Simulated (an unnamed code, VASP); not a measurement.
## Cross-check of GaP (F-43m) between VASP and the unnamed code

Aim: how closely do two programs agree when they are given the same cell, functional and k mesh? The cell is taken from a series of runs on this material, whose earlier steps may have relaxed, scaled, displaced or heated it; both programs get it as it stands.

Program: the unnamed code. Level of theory: plane waves, with VASP 6.6.1 beside it; HSE06 form with 10 % exact exchange. Results are calculated unless marked as measured.

## 1. The structure

The structure is cubic, space group F-43m (No. 216). The conventional cell has a = 5.439 Å, b = 5.439 Å, c = 5.439 Å, α = 90.00°, β = 90.00°, γ = 90.00°. Ga has 4 P at 2.36 Å nearest. Nearest to P lie 4 Ga at 2.36 Å. Farther neighbours are not listed.

## 2. VASP: single point, HSE06 form with 10 % exact exchange

A single point takes one fixed geometry, so differences don't come from the geometry; what else differs is listed under the comparison.

Lines of VASP's logs that name or quote its potential files are left out.

The run reads the wave functions of an earlier VASP run, which isn't shown here.

The input, INCAR:

```
SYSTEM = GaP
PREC = Accurate
ENCUT = 400
EDIFF = 1E-06
NELM = 100
ISMEAR = 0
SIGMA = 0.01
LREAL = .FALSE.
ALGO = Normal
LHFCALC = .TRUE.
AEXX = 0.1
GGA = PE
HFSCREEN = 0.208
LASPH = .TRUE.
NBANDS = 15
PRECFOCK = Fast
LORBIT = 11
LWAVE = .FALSE.
LCHARG = .FALSE.
KPAR = 8
ISIF = 2
```

The input, POSCAR:

```
GaP
1.0
    0.0000000000      2.7194432615      2.7194432615
    2.7194432615      0.0000000000      2.7194432615
    2.7194432615      2.7194432615      0.0000000000
Ga P
1 1
Direct
    0.0000000000      0.0000000000      0.0000000000
    0.7500000000      0.7500000000      0.7500000000
```

The input, KPOINTS:

```
Automatic mesh
0
Gamma
6 6 6
0 0 0
```

The projector-augmented-wave data sets are Ga_d and P (PBE family, release 64).

Run with:

```bash
$ mpirun -np 8 vasp_std
```

Numbers of over 12 decimals in the logs are rounded to 6 here.

Log:

```text
[banner, memory and clock lines left out]
running    8 mpi-ranks, on    1 nodes
 distrk:  each k-point on    1 cores,    8 groups
 distr:  one band on    1 cores,    1 groups

 POSCAR found type information on POSCAR GaP
 POSCAR found :  2 types and       2 ions
|                                                                             |
|           W    W    AA    RRRRR   N    N  II  N    N   GGGG   !!!           |
|           W    W   A  A   R    R  NN   N  II  NN   N  G    G  !!!           |
|           W    W  A    A  R    R  N N  N  II  N N  N  G       !!!           |
|           W WW W  AAAAAA  RRRRR   N  N N  II  N  N N  G  GGG   !            |
|           WW  WW  A    A  R   R   N   NN  II  N   NN  G    G                |
|           W    W  A    A  R    R  N    N  II  N    N   GGGG   !!!           |
|                                                                             |
|     For optimal performance we recommend to set                             |
|       NCORE = 2 up to number-of-cores-per-socket                            |
|     NCORE specifies how many cores store one orbital (NPAR=cpu/NCORE).      |
|     This setting can greatly improve the performance of VASP for DFT.       |
|     The default, NCORE=1 might be grossly inefficient on modern             |
|     multi-core architectures or massively parallel machines. Do your        |
|     Unfortunately you need to use the default for GW and RPA                |
|     calculations (for HF NCORE is supported but not extensively tested      |
|     yet).                                                                   |
|                                                                             |

 LDA part: xc-table for (Slater+PW92), standard interpolation
 found WAVECAR, reading the header
 POSCAR, INCAR and KPOINTS ok, starting setup
 FFT: planning ... GRIDC
 FFT: planning ... GRID_SOFT
 FFT: planning ... GRID
 reading WAVECAR
 the WAVECAR file was read successfully
 initial charge from wavefunction
 entering main loop
       N       E                     dE             d eps       ncg     rms          rms(c)
DAV:   1    -0.975228258042E+01   -0.97523E+01   -0.89420E-02   655   0.672E+00    0.502E-01
DAV:   2    -0.975045593598E+01    0.18266E-02   -0.10637E-02   710   0.196E+00    0.389E-01
DAV:   3    -0.975029657847E+01    0.15936E-03   -0.88144E-04   620   0.496E-01    0.220E-01
DAV:   4    -0.975026781768E+01    0.28761E-04   -0.11894E-04   622   0.925E-02    0.121E-01
DAV:   5    -0.975025755712E+01    0.10261E-04   -0.90358E-06   606   0.278E-02    0.693E-02
DAV:   6    -0.975025397902E+01    0.35781E-05   -0.12552E-06   415   0.112E-02    0.404E-02
DAV:   7    -0.975025252145E+01    0.14576E-05   -0.36322E-07   282   0.599E-03    0.227E-02
DAV:   8    -0.975025186157E+01    0.65989E-06   -0.18998E-07   282   0.397E-03
   1 F= -.97502519E+01 E0= -.97502519E+01  d E =-.358424E-36
```

Parts of OUTCAR (step 2):

```text
ion  position               nearest neighbor table
   1  0.000  0.000  0.000-   2 2.36   2 2.36   2 2.36   2 2.36
   2  0.750  0.750  0.750-   1 2.36   1 2.36   1 2.36   1 2.36

  LATTYP: Found a face centered cubic cell.
 ALAT       =     5.4388865230

 Subroutine GETGRP returns: Found 24 space group operations
 (whereof 24 operations were pure point group operations)

The static configuration has the point symmetry T_d .

 Found     16 irreducible k-points:

   k-points           NKPTS =     16   k-points in BZ     NKDIM =    216   number of bands    NBANDS=     15

   dimension x,y,z NGX =    28 NGY =   28 NGZ =   28
   dimension x,y,z NGXF=    56 NGYF=   56 NGZF=   56

   ENCUT  =  400.0 eV  29.40 Ry    5.42 a.u.   6.27  6.27  6.27*2*pi/ulx,y,z

   NELECT =      18.0000    total number of electrons

 k-points in reciprocal lattice and weights: Automatic mesh
   0.00000000  0.00000000  0.00000000       0.005
   0.16666667  0.00000000  0.00000000       0.037
   0.33333333  0.00000000  0.00000000       0.037
   0.50000000  0.00000000  0.00000000       0.019
   0.16666667  0.16666667  0.00000000       0.028
   0.33333333  0.16666667  0.00000000       0.111
   0.50000000  0.16666667  0.00000000       0.111
  -0.33333333  0.16666667  0.00000000       0.111
  -0.16666667  0.16666667  0.00000000       0.056
[...]
-0.33333333  0.33333333  0.16666667       0.111
  -0.33333333  0.50000000  0.16666667       0.056

  exchange ACFDT corr.  =         0.00000000  see jH, gK, PRB 81, 115126

 average (electrostatic) potential at core
       1 -62.5136       2 -81.9199

 E-fermi :   4.6391

 k-point     1 :       0.0000    0.0000    0.0000
  band No.  band energies     occupation
    ...
      5     -10.9066      2.00000
      6      -8.5117      2.00000
      7       4.5528      2.00000
      8       4.5528      2.00000
      9       4.5528      2.00000
     10       6.8077      0.00000
     11       8.7833      0.00000
     12       8.7833      0.00000
     13       8.7833      0.00000
     14      13.7986      0.00000
    ...

 k-point     2 :       0.1667    0.0000    0.0000
  band No.  band energies     occupation
    ...
      5     -10.9065      2.00000
      6      -8.1429      2.00000
      7       2.1070      2.00000
      8       4.1688      2.00000
      9       4.1688      2.00000
     10       7.3500      0.00000
     11       9.3532      0.00000
     12       9.3532      0.00000
     13       9.9822      0.00000
     14      13.9333      0.00000
    ...

 k-point     3 :       0.3333    0.0000    0.0000
  band No.  band energies     occupation
    ...
      5     -10.9037      2.00000
      6      -7.1569      2.00000
      7      -0.8638      2.00000
      8       3.6083      2.00000
      9       3.6084      2.00000
     10       6.8021      0.00000
     11       9.7316      0.00000
     12       9.7317      0.00000
     13      12.6256      0.00000
     14      14.6515      0.00000
    ...

  Total        0.5244081      0.5244081      0.5244081     -0.0000000     -0.0000000     -0.0000000
  in kB       20.8886315     20.8886315     20.8886315     -0.0000000     -0.0000000     -0.0000000
  external PRESSURE =      20.8886315 kB  Pullay stress =       0.0000000 kB

  energy-cutoff  :      400.00
  volume of cell :       40.22
      direct lattice vectors                 reciprocal lattice vectors
     0.000000000  2.719443261  2.719443261    -0.183861163  0.183861163  0.183861163
     2.719443261  0.000000000  2.719443261     0.183861163 -0.183861163  0.183861163
     2.719443261  2.719443261  0.000000000     0.183861163  0.183861163 -0.183861163

 POSITION                                       TOTAL-FORCE (eV/Angst)
 -----------------------------------------------------------------------------------
      0.00000      0.00000      0.00000         0.000000     -0.000000     -0.000000
      4.07916      4.07916      4.07916        -0.000000      0.000000      0.000000
 -----------------------------------------------------------------------------------
    total drift:                                0.000038      0.000039      0.000020

  FREE ENERGIE OF THE ION-ELECTRON SYSTEM (eV)
  ---------------------------------------------------
  free  energy   TOTEN  =        -9.7502518616 eV

  energy  without entropy=       -9.7502518616  energy(sigma->0) =       -9.75025186

 total charge
# of ion       s       p       d       tot
------------------------------------------
    1        0.846   0.858  10.021  11.724
    2        1.016   1.541   0.000   2.556
--------------------------------------------------
tot          1.862   2.398  10.021  14.281

[... 3 further parts left out ...]
```

The run ends at a pressure of 2.09 GPa.

## 3. The unnamed code: single point, HSE06 form with 10 % exact exchange

The unnamed code runs on its PAW soft_1 files.

The same cell, functional and mesh now go to the unnamed code.

The input, input.yaml:

```yaml
crystal:
  lattice:
    - [0.0, 2.7194432615, 2.7194432615]
    - [2.7194432615, 0.0, 2.7194432615]
    - [2.7194432615, 2.7194432615, 0.0]
  atoms:
    - { symbol: Ga, position: [0.0, 0.0, 0.0] }
    - { symbol: P, position: [0.75, 0.75, 0.75] }
basis:
  ecutwfc: 420.0
  ecutrho_ratio: 4
  xc_grid: 2
  precision: f64
hamiltonian:
  xc: { preset: hse06, exx: 0.1 }
  pseudopotentials:
    kind: paw
    paw: { folder: soft_1, P: "soft_1/P.paw", Ga: "soft_1/Ga.paw" }
kpoints:
  mp_grid: { grid: [6, 6, 6] }
scf:
  occupations: { method: fixed }
output:
  eigenvalues: true
checkpoint:
  write: "../edges.a10.run"
  compress: false
  write_wavefunctions: true
  write_every: 100000
```

Run with:

```bash
$ dft run input.yaml --threads 32 --pin off --max-ram 84787MiB --backend cuda --events-out ev --progress --plain --runs-dir out --max-vram 78GiB
```

Log:

```text
Engine: dft, aarch64-unknown-linux-gnu
Pseudopotentials: kind: paw
Pseudopotential: Ga, paw, valence charge 13, recommended cutoff 420 eV (normal), soft_1/Ga.paw
Pseudopotential: P, paw, valence charge 5, recommended cutoff 420 eV (normal), soft_1/P.paw
Functional definition: unnamed
  parameter a_1 = 0.1
  parameter omega_1 = 0.207870/angstrom
  exchange = pbe_x + (-a_1)*pbe_x_sr(omega_1) + a_1*exact_x_sr(omega_1)
  correlation = pbe_c
davidson cushion auto → on  (no smearing: the cushion is to keep the highest requested band from converging to the state above it; pin scf.eigensolver.cushion to override)
device memory: the entry about to start is reckoned to put 0.4 GiB on a device that reports 183.5 GiB free (of which the cap on the GPU budget leaves the run 78.0 GiB)
GPU FFT provider: cuFFT
GPU libraries: cuBLAS 13.8.1, cuFFT 12.4.0, cuSOLVER 12.3.2
Crystal: 2 atoms, lattice volume = 40.223 Å³
Basis set: ecut = 420 eV, 749 PW (Γ), exchange–correlation on 54×54×54 points (8 copies of the dense FFT grid, shifted against one another)
Bands: 13, of which v1, the nominal top of the filled ones, is band 9 counted from 1 (8 counted from 0)
Symmetry: 24 space group operations
Space group: F-43m (ITA 216), of the structure as read, at distance tolerance 3.4e-5 Å
k-points: 16 of 216 (time reversal used)
Non-local potential: Ga, projectors of the file, l = 0: 2, l = 1: 2, l = 2: 3, l = 3: 1
Non-local potential: P, projectors of the file, l = 0: 2, l = 1: 2, l = 2: 1
PAW form: soft (Blöchl's): semilocal exchange-correlation on the pseudo side does not see the compensation charge
PAW frozen core: Ga, regenerated for the run's functional, and the local potential with it (the file was generated under x = pbe(κ = 0.804, μ = 0.219515), c = pbe(β = 0.066725))
PAW frozen core: P, regenerated for the run's functional, and the local potential with it (the file was generated under x = pbe(κ = 0.804, μ = 0.219515), c = pbe(β = 0.066725))
PAW one-centre angular grid: Ga, 590 points (default); XC on 64 Gauss nodes
PAW one-centre angular grid: P, 110 points (default); XC on 64 Gauss nodes
Initial density: superposition of atomic densities (chi_scale 0.1, normalization cell, long waves kept (reshape's long-wave potential 0.00 eV rms))
Initial wavefunctions: pseudopotential atomic-orbital guess
GPU buffer pool allocated for 19683 grid points (all kernels)
GPU transforms: local potential and band sums: pruned to the plane-wave sphere, on 25×25×25
Functional: x = pbe(κ = 0.804, μ = 0.219515), c = pbe(β = 0.066725), warm-up for x = pbe(κ = 0.804, μ = 0.219515) + 0.1 (exact − pbe) at short range (hse, ω = 0.207870 Å⁻¹), c = pbe(β = 0.066725)
SCF iter   1: F=—  HF=-4539.664448 eV  |Δ(HF+E_count)|=         —  Δρ=4.58e-2  dr2=7.07e-1  Hψ=706
preconditioner: auto → none  [insulator: Δε(μ)=1.950 eV  Ē_g=15.375 eV  n_scr=14 (ndim 8)  ℏωp=24.8 eV  f_vac=0.000]
SCF iter   2: F=—  HF=-4539.540938 eV  |Δ(HF+E_count)|=   1.24e-1  Δρ=2.28e-2  dr2=1.12e-1  Hψ=569
SCF iter   3: F=—  HF=-4539.539044 eV  |Δ(HF+E_count)|=   1.89e-3  Δρ=6.01e-3  dr2=1.35e-2  Hψ=585
iter 4 solved again at ethr=5.04e-6 eV; its pass at ethr=7.48e-5 eV (dr2=9.08e-4 eV) is discarded
SCF iter   4: F=—  HF=-4539.534176 eV  |Δ(HF+E_count)|=   4.87e-3  Δρ=2.50e-3  dr2=8.94e-4  Hψ=1200
SCF iter   5: F=-4539.533974 eV  HF=-4539.533966 eV  |Δ(HF+E_count)|=   2.10e-4  Δρ=4.97e-4  dr2=4.61e-5  Hψ=561
SCF 1 stopped early in 5 iterations: F = -4539.533974 eV  dr2 = 4.61e-5
  greatest PAW one-centre occupation: 0.994 electrons in one spin orbital (limit 2), on the Ga atom at site 0 (counted from 0), in its partial waves of l = 2
device memory: the entry about to start is reckoned to put 1.1 GiB on a device that reports 183.5 GiB free (of which the cap on the GPU budget leaves the run 78.0 GiB)
GPU FFT provider: cuFFT
GPU libraries: cuBLAS 13.8.1, cuFFT 12.4.0, cuSOLVER 12.3.2
Initial density: handed on by an earlier stage of this run
Initial wavefunctions: those handed on with the density
GPU buffer pool allocated for 19683 grid points (all kernels)
GPU transforms: local potential and band sums: pruned to the plane-wave sphere, on 25×25×25
Functional: x = pbe(κ = 0.804, μ = 0.219515) + 0.1 (exact − pbe) at short range (hse, ω = 0.207870 Å⁻¹), c = pbe(β = 0.066725)
Exchange kernel: α = 0.1000, screened, ω = 0.2079 Å⁻¹, Wigner–Seitz truncation, v(0) = 1046.4127 eV·Å³, q-mesh 6×6×6, nearest image of the exchange supercell L = 23.08 Å, pair-density grid 15×15×15, without the augmentation charges, whose exchange is taken in its separable form by FFT convolution over the k-point mesh (sized by the pseudopotential files, 24×24×24 at the most), smooth part of the exact exchange by den
Frozen-core exchange: fock
SCF iter   1: F=—  HF=-4539.944350 eV  |Δ(HF+E_count)|=         —  Δρ=6.67e-3  dr2=7.11e-3  Hψ=1081
preconditioner: auto → none  [insulator: Δε(μ)=1.879 eV  Ē_g=16.650 eV  n_scr=14 (ndim 8)  ℏωp=24.8 eV  f_vac=0.007]
SCF iter   2: F=—  HF=-4539.941774 eV  |Δ(HF+E_count)|=   2.58e-3  Δρ=1.59e-3  dr2=5.43e-4  Hψ=783
SCF iter   3: F=—  HF=-4539.942255 eV  |Δ(HF+E_count)|=   4.81e-4  Δρ=2.07e-4  dr2=9.73e-6  Hψ=486
SCF iter   4: F=—  HF=-4539.942257 eV  |Δ(HF+E_count)|=   1.82e-6  Δρ=4.43e-5  dr2=5.79e-7  Hψ=704
SCF iter   5: F=-4539.942257 eV  HF=-4539.942257 eV  |Δ(HF+E_count)|=   1.34e-7  Δρ=1.13e-5  dr2=1.71e-7  Hψ=684
SCF 2 stopped early in 5 iterations: F = -4539.942257 eV  dr2 = 1.71e-7
hybrid outer 1: dexx = +5.205e-4 eV, tail = 1.10e-6 eV
GPU FFT provider: cuFFT
GPU libraries: cuBLAS 13.8.1, cuFFT 12.4.0, cuSOLVER 12.3.2
GPU buffer pool allocated for 19683 grid points (all kernels)
GPU transforms: local potential and band sums: pruned to the plane-wave sphere, on 25×25×25
Exchange kernel: α = 0.1000, screened, ω = 0.2079 Å⁻¹, Wigner–Seitz truncation, v(0) = 1046.4127 eV·Å³, q-mesh 6×6×6, nearest image of the exchange supercell L = 23.08 Å, pair-density grid 15×15×15, without the augmentation charges, whose exchange is taken in its separable form by FFT convolution over the k-point mesh (sized by the pseudopotential files, 24×24×24 at the most), smooth part of the exact exchange by den
Frozen-core exchange: fock
SCF iter   1: F=—  HF=-4539.942249 eV  |Δ(HF+E_count)|=         —  Δρ=1.59e-5  dr2=9.84e-8  Hψ=521
preconditioner: auto → none  [insulator: Δε(μ)=1.886 eV  Ē_g=16.569 eV  n_scr=14 (ndim 8)  ℏωp=24.8 eV  f_vac=0.008]
iter 2 solved again at ethr=9.45e-12 eV; its pass at ethr=5.38e-10 eV (dr2=1.70e-9 eV) is discarded
SCF iter   2: F=-4539.942249 eV  HF=-4539.942249 eV  |Δ(HF+E_count)|=  5.77e-10  Δρ=2.49e-6  dr2=2.91e-9  Hψ=1282
SCF 3 converged in 2 iterations: F = -4539.942249 eV  dr2 = 2.91e-9
hybrid outer 2: dexx = +1.915e-8 eV, tail = 1.67e-8 eV, Δε = 5.32e-4 eV (about 7.41e-5 eV left of the loop's levels)
hybrid SCF converged: 2 outer / 7 inner (+5 warm-up), last move |dexx| = 1.91e-8 eV, tail = 1.67e-8 eV
Stability not checked: this state was not tested for a lower state beside it, because the functional holds exact exchange (a hybrid, or Hartree-Fock), whose exchange loop this test does not read (fock_operator; see scf.lower_state_search)
Free energy (F): -4539.942249 eV
Frozen-core exchange: fock
Harris-Foulkes:  -4539.942249 eV  (|F-HF|=4.45e-9)
Internal energy: -4539.942249 eV  (E = F + TS)
E sigma→0 (E₀):  -4539.942249 eV
Fermi energy:    6.988420 eV
--- Per-component energies (eV) ---
  E_band       = -72.071132
  E_kinetic    = 180.725744
  E_local      = -1672.802065  (includes V_loc(G=0)·N_el)
  E_nonlocal   = -59.918784
  E_hartree    = 1015.654858
  E_xc         = -125.876027
  E_vxc        = -108.183760  (∫ρ·V_xc dr)
  E_exx        = -22.454179  (= α·E_x^exact, valence–valence)
  E_paw        = -2539.845712  (= ΣΔE_a)
  E_vpaw       = -398.295257  (= ΣTr[D̂ρ^β])
  E_aug_tail   = -0.000226  (compensation charges beyond the density's cutoff)
  E_ewald      = -1315.447792
  E_core_change = 0.021934  (= ΣΔE_core)
  E_smearing   = -0.000000  (= −TS)
  E_closure    = 0.000000  (closes the sum)
  Σ components = -4539.942249   (vs F -4539.942249, Δ=-9.09e-13)
--- Band table (eV; the first three rows and the last of 16) ---
  k-point 0: bands = [... 5 lower, -6.0752, 6.9884, 6.9884, 6.9884, 9.2468, 11.2165, 11.2165, 11.2165]
  k-point 1: bands = [... 5 lower, -5.7064, 4.5435, 6.6042, 6.6042, 9.7878, 11.7852, 11.7852, 12.4143]
  k-point 2: bands = [... 5 lower, -4.7202, 1.5723, 6.0434, 6.0434, 9.2403, 12.1621, 12.1621, 15.0556]
  k-point 15: bands = [... 5 lower, -2.9118, 0.1285, 3.4598, 3.5861, 10.7564, 10.9966, 15.0028, 15.0252]
```

It took 2.2 s on 1 × NVIDIA GB200 (shared by up to 2 runs) with 32 threads of Arm Neoverse V2, shared host; peak memory 1.2 GiB.

Reading the cycles: dr2 is the Hartree energy of the density residual (eV), the measure of convergence; HF is the Harris–Foulkes estimate of the energy, which meets the free energy F at convergence.

## 4. Comparison

Known differences besides the potentials themselves: exact exchange at q = 0 is treated differently, which shows on coarse meshes; VASP keeps PBE cores, the unnamed code makes them for the functional; fixed occupations in the unnamed code, narrow Gaussian smearing in VASP; the cutoff is 420 eV in the unnamed code and 400 eV in VASP; VASP takes a coarser grid for exact exchange (PRECFOCK = Fast). Total energies have different zeros and are not compared.

Compared:

```tsv
quantity	unnamed code	VASP	difference
gap on the k mesh (eV)	1.886	1.887	-0.001
```

A gap on the mesh is an upper bound, since the band edges may lie between its points.

## 5. What came out

* difference in gap on the k mesh (single point, HSE06 form with 10 % exact exchange): -0.0013 eV

In words: The difference in gap on the k mesh is -0.0013 eV (single point, HSE06 form with 10 % exact exchange), within the 0.08 eV picked in this series as the mark of a large difference. How closely two codes agree says nothing of how well the functional describes the real material.

[Lines on the potential files, build, host, timing and source positions are cut from VASP's logs without a mark.]

[Logs are printed without paths, hosts, clocks, repeated set-up lines and the standing remarks that a program may print on its own settings, such as how far it seeks lower states.]

[Hosts, paths, dates, database ids (printed as entryN), source tags and the programs' standing remarks are cut or masked in the printed files.]

[VASP runs that did not converge can be left out without a line of their own.]
